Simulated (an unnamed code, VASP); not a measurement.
# Rb2Pb4O7 (P-1) in two plane-wave programs, part 3 of 3

Wanted: the spread between two codes on one cell, functional and k mesh. Of the first pair: The structure shown is the start of the unnamed-code relaxation below; VASP solves that cell, so the two are compared at the walk's first step.

VASP 6.6.1 and the unnamed code.

So far. Step 3 (VASP: single point, r2SCAN, start cell, pair 1): The run ends at a pressure of 0.02 GPa, with forces up to 0.021 eV/Å.

## (6) VASP: single point, r2SCAN, relaxed cell, pair 2

Level of this step: r2SCAN; plane waves and PAW (Rb_sv, Pb_d, O) (VASP).

The same cell, functional, mesh and smearing now go to VASP, with its own data sets.

The input, INCAR:

```
SYSTEM = Rb2Pb4O7
PREC = Accurate
ENCUT = 660
EDIFF = 1E-06
NELM = 120
ISMEAR = -1
SIGMA = 0.01
LREAL = .FALSE.
ALGO = Normal
METAGGA = R2SCAN
LASPH = .TRUE.
NBANDS = 136
LORBIT = 11
LWAVE = .FALSE.
LCHARG = .FALSE.
ISIF = 2
GGA_COMPAT = .FALSE.
EFERMI = MIDGAP
LMIXTAU = .TRUE.
KPAR = 4
```

The input, POSCAR:

```
Rb2Pb4O7
1.0
    6.6846278636      0.0017675492      0.0010603539
   -0.0010718367      7.3928697408      0.0178183981
   -1.6690446305     -2.1234778122     10.0886220850
Rb Pb O
4 8 14
Direct
    0.9183226834      0.1684889909      0.6848636584
    0.0816773166      0.8315110091      0.3151363416
    0.4235261943      0.1690461935      0.6853462237
    0.5764738057      0.8309538065      0.3146537763
    0.9042367294      0.6493415728      0.6237107261
    0.0957632706      0.3506584272      0.3762892739
    0.4075959313      0.6487495818      0.6244794964
    0.5924040687      0.3512504182      0.3755205036
    0.7423335328      0.6078317475      0.9678002064
    0.2576664672      0.3921682525      0.0321997936
    0.2340569250      0.8379553863      0.9366010597
    0.7659430750      0.1620446137      0.0633989403
    0.6496835247      0.4374611514      0.5965112955
    0.3503164753      0.5625388486      0.4034887045
    0.1482775753      0.4373645825      0.5957402898
    0.8517224247      0.5626354175      0.4042597102
    0.6541008931      0.8365333066      0.6198462820
    0.3458991069      0.1634666934      0.3801537180
    0.1587998815      0.8385927932      0.6334511257
    0.8412001185      0.1614072068      0.3665488743
    0.9621776574      0.6556192258      0.8328539782
    0.0378223426      0.3443807742      0.1671460218
    0.4536561783      0.6538422089      0.8333020812
    0.5463438217      0.3461577911      0.1666979188
    0.7276974183      0.3114758945      0.9042265916
    0.2723025817      0.6885241055      0.0957734084
```

The input, KPOINTS:

```
Automatic mesh
0
Gamma
4 4 3
0 0 0
```

Potentials, in the order of the species: Rb_sv, Pb_d and O (PBE family, release 64).

The run is started by

```
$ mpirun -np 4 vasp_std
```

What it wrote:

```text
[banner, memory and clock lines left out]
running    4 mpi-ranks, on    1 nodes
[...]
[... a notice as in an earlier step ...]

 [... a notice as in an earlier step ...]

 LDA part: xc-table for (None), standard interpolation
 POSCAR, INCAR and KPOINTS ok, starting setup
[...]
entering main loop
       N       E                     dE             d eps       ncg     rms          rms(c)
DAV:   1     0.323424755912E+04    0.32342E+04   -0.12418E+05  7072   0.229E+03
DAV:   2     0.119094264760E+03   -0.31152E+04   -0.30071E+04  7392   0.622E+02
DAV:   3    -0.631716995249E+03   -0.75081E+03   -0.71655E+03  8320   0.310E+02
DAV:   4    -0.716681150476E+03   -0.84964E+02   -0.83736E+02 10144   0.101E+02
[...]
DAV:  21    -0.622793346783E+03   -0.77782E-05   -0.14697E-05  8008   0.209E-02    0.561E-03
DAV:  22    -0.622793366518E+03   -0.19735E-04   -0.92664E-06  6768   0.154E-02    0.376E-03
DAV:  23    -0.622793366969E+03   -0.45111E-06   -0.10623E-06  5040   0.485E-03
   1 F= -.62279337E+03 E0= -.62279337E+03  d E =0.000000E+00
```

OUTCAR, selected parts (step 6):

```text
  Total        1.4022617      1.1010273      1.2000986     -0.0126189      0.0118185     -0.0006984
  in kB        4.5038704      3.5363470      3.8545504     -0.0405302      0.0379595     -0.0022431
  external PRESSURE =       3.9649226 kB  Pullay stress =       0.0000000 kB

 POSITION                                       TOTAL-FORCE (eV/Angst)
 -----------------------------------------------------------------------------------
      4.99540     -0.20705      6.91331         0.006705     -0.008015      0.001860
      0.01911      5.47821      3.19419        -0.006705      0.008015     -0.001860
      1.68706     -0.20483      6.91766        -0.005422     -0.005646      0.000653
      3.32745      5.47599      3.18984         0.005422      0.005646     -0.000653
      5.00279      3.47766      6.30491         0.000799      0.012123      0.013894
      0.01172      1.79350      3.80259        -0.000799     -0.012123     -0.013894
      1.68165      3.47077      6.31213        -0.000433      0.006552      0.008576
      3.33286      1.80039      3.79537         0.000433     -0.006552     -0.008576
      3.34627      2.43983      9.77539        -0.000396      0.042402      0.088042
      1.66824      2.83133      0.33211         0.000396     -0.042402     -0.088042
      0.00046      4.20646      9.46419        -0.000881      0.115531      0.005127
      5.01406      1.06470      0.64331         0.000881     -0.115531     -0.005127
      3.34682      1.96856      6.02646        -0.000557     -0.047206      0.036274
      1.66769      3.30260      4.08104         0.000557      0.047206     -0.036274
[...]
-----------------------------------------------------------------------------------
    total drift:                               -0.000000      0.000000     -0.000000

  FREE ENERGIE OF THE ION-ELECTRON SYSTEM (eV)
  ---------------------------------------------------
  free  energy   TOTEN  =      -622.7933669691 eV

  energy  without entropy=     -622.7933669691  energy(sigma->0) =     -622.79336697

[... 1 part as in an earlier step ...]

[... 2 further parts left out ...]
[key lines of the parts left out:]
E-fermi :   3.3887
```

The run ends at a pressure of 0.40 GPa, with forces up to 0.12 eV/Å.

## (7) Differences

What differs besides the data sets and the points named for the pairs above, as far as they apply: the cutoff is 500 eV in the unnamed code and 660 eV in VASP; the unnamed code's pressure holds a Pulay correction, VASP's none. Total energies have different zeros and are not compared.

Both answers:

```tsv
quantity	unnamed code	VASP	difference
pressure (GPa)	0.01	0.40	-0.39
gap on the k mesh (eV)	1.393	1.383	+0.010
```

Forces on 7 of the 26 atoms, those with the largest forces and the largest differences (eV/Å; atoms numbered as in POSCAR):

```tsv
atom	unnamed code x, y, z	VASP x, y, z
Pb9	0.000, -0.001, 0.001	0.000, 0.042, 0.088
Pb10	0.000, 0.001, -0.001	0.000, -0.042, -0.088
Pb11	-0.002, 0.004, 0.002	-0.001, 0.116, 0.005
Pb12	0.002, -0.004, -0.002	0.001, -0.116, -0.005
O17	0.004, -0.004, -0.002	0.004, 0.073, -0.005
O18	-0.004, 0.004, 0.002	-0.004, -0.073, 0.005
O20	0.003, 0.004, 0.001	0.004, -0.069, -0.003
```

The forces differ by 35 meV/Å r.m.s., where the r.m.s. force is 0.003 eV/Å in the unnamed code and 0.035 eV/Å in VASP: the atoms lie near their places of rest in the unnamed code, so a percentage would say little (all taken over all components). A gap on the mesh is an upper bound, since the band edges may lie between its points; neither run holds spin-orbit coupling, which can move the band edges of a compound of Pb.

## (8) What came out

```json
{"r.m.s. force difference (single point, r2SCAN, start cell, pair 1)": "35 meV/Å", "r.m.s. force difference (single point, r2SCAN, relaxed cell, pair 2)": "35 meV/Å"}
```

The r.m.s. force difference is 35 meV/Å (single point, r2SCAN, start cell, pair 1), beyond the 12 meV/Å picked in this series as the mark of a large difference. What causes the difference of the single point, r2SCAN, start cell, pair 1 pair stays open here. What causes the difference of the single point, r2SCAN, relaxed cell, pair 2 pair stays open here. Such differences can come from data sets, numerical settings and the points named under the comparisons, not from the functional's error against experiment.

[Lines on the potential files, build, host, timing and source positions are cut from VASP's logs without a mark.]

[Logs are printed without paths, hosts, clocks, repeated set-up lines and the standing remarks that a program may print on its own settings, such as how far it seeks lower states.]

[Hosts, paths, dates, database ids (printed as entryN), source tags and the programs' standing remarks are cut or masked in the printed files.]

[VASP runs that did not converge can be left out without a line of their own.]
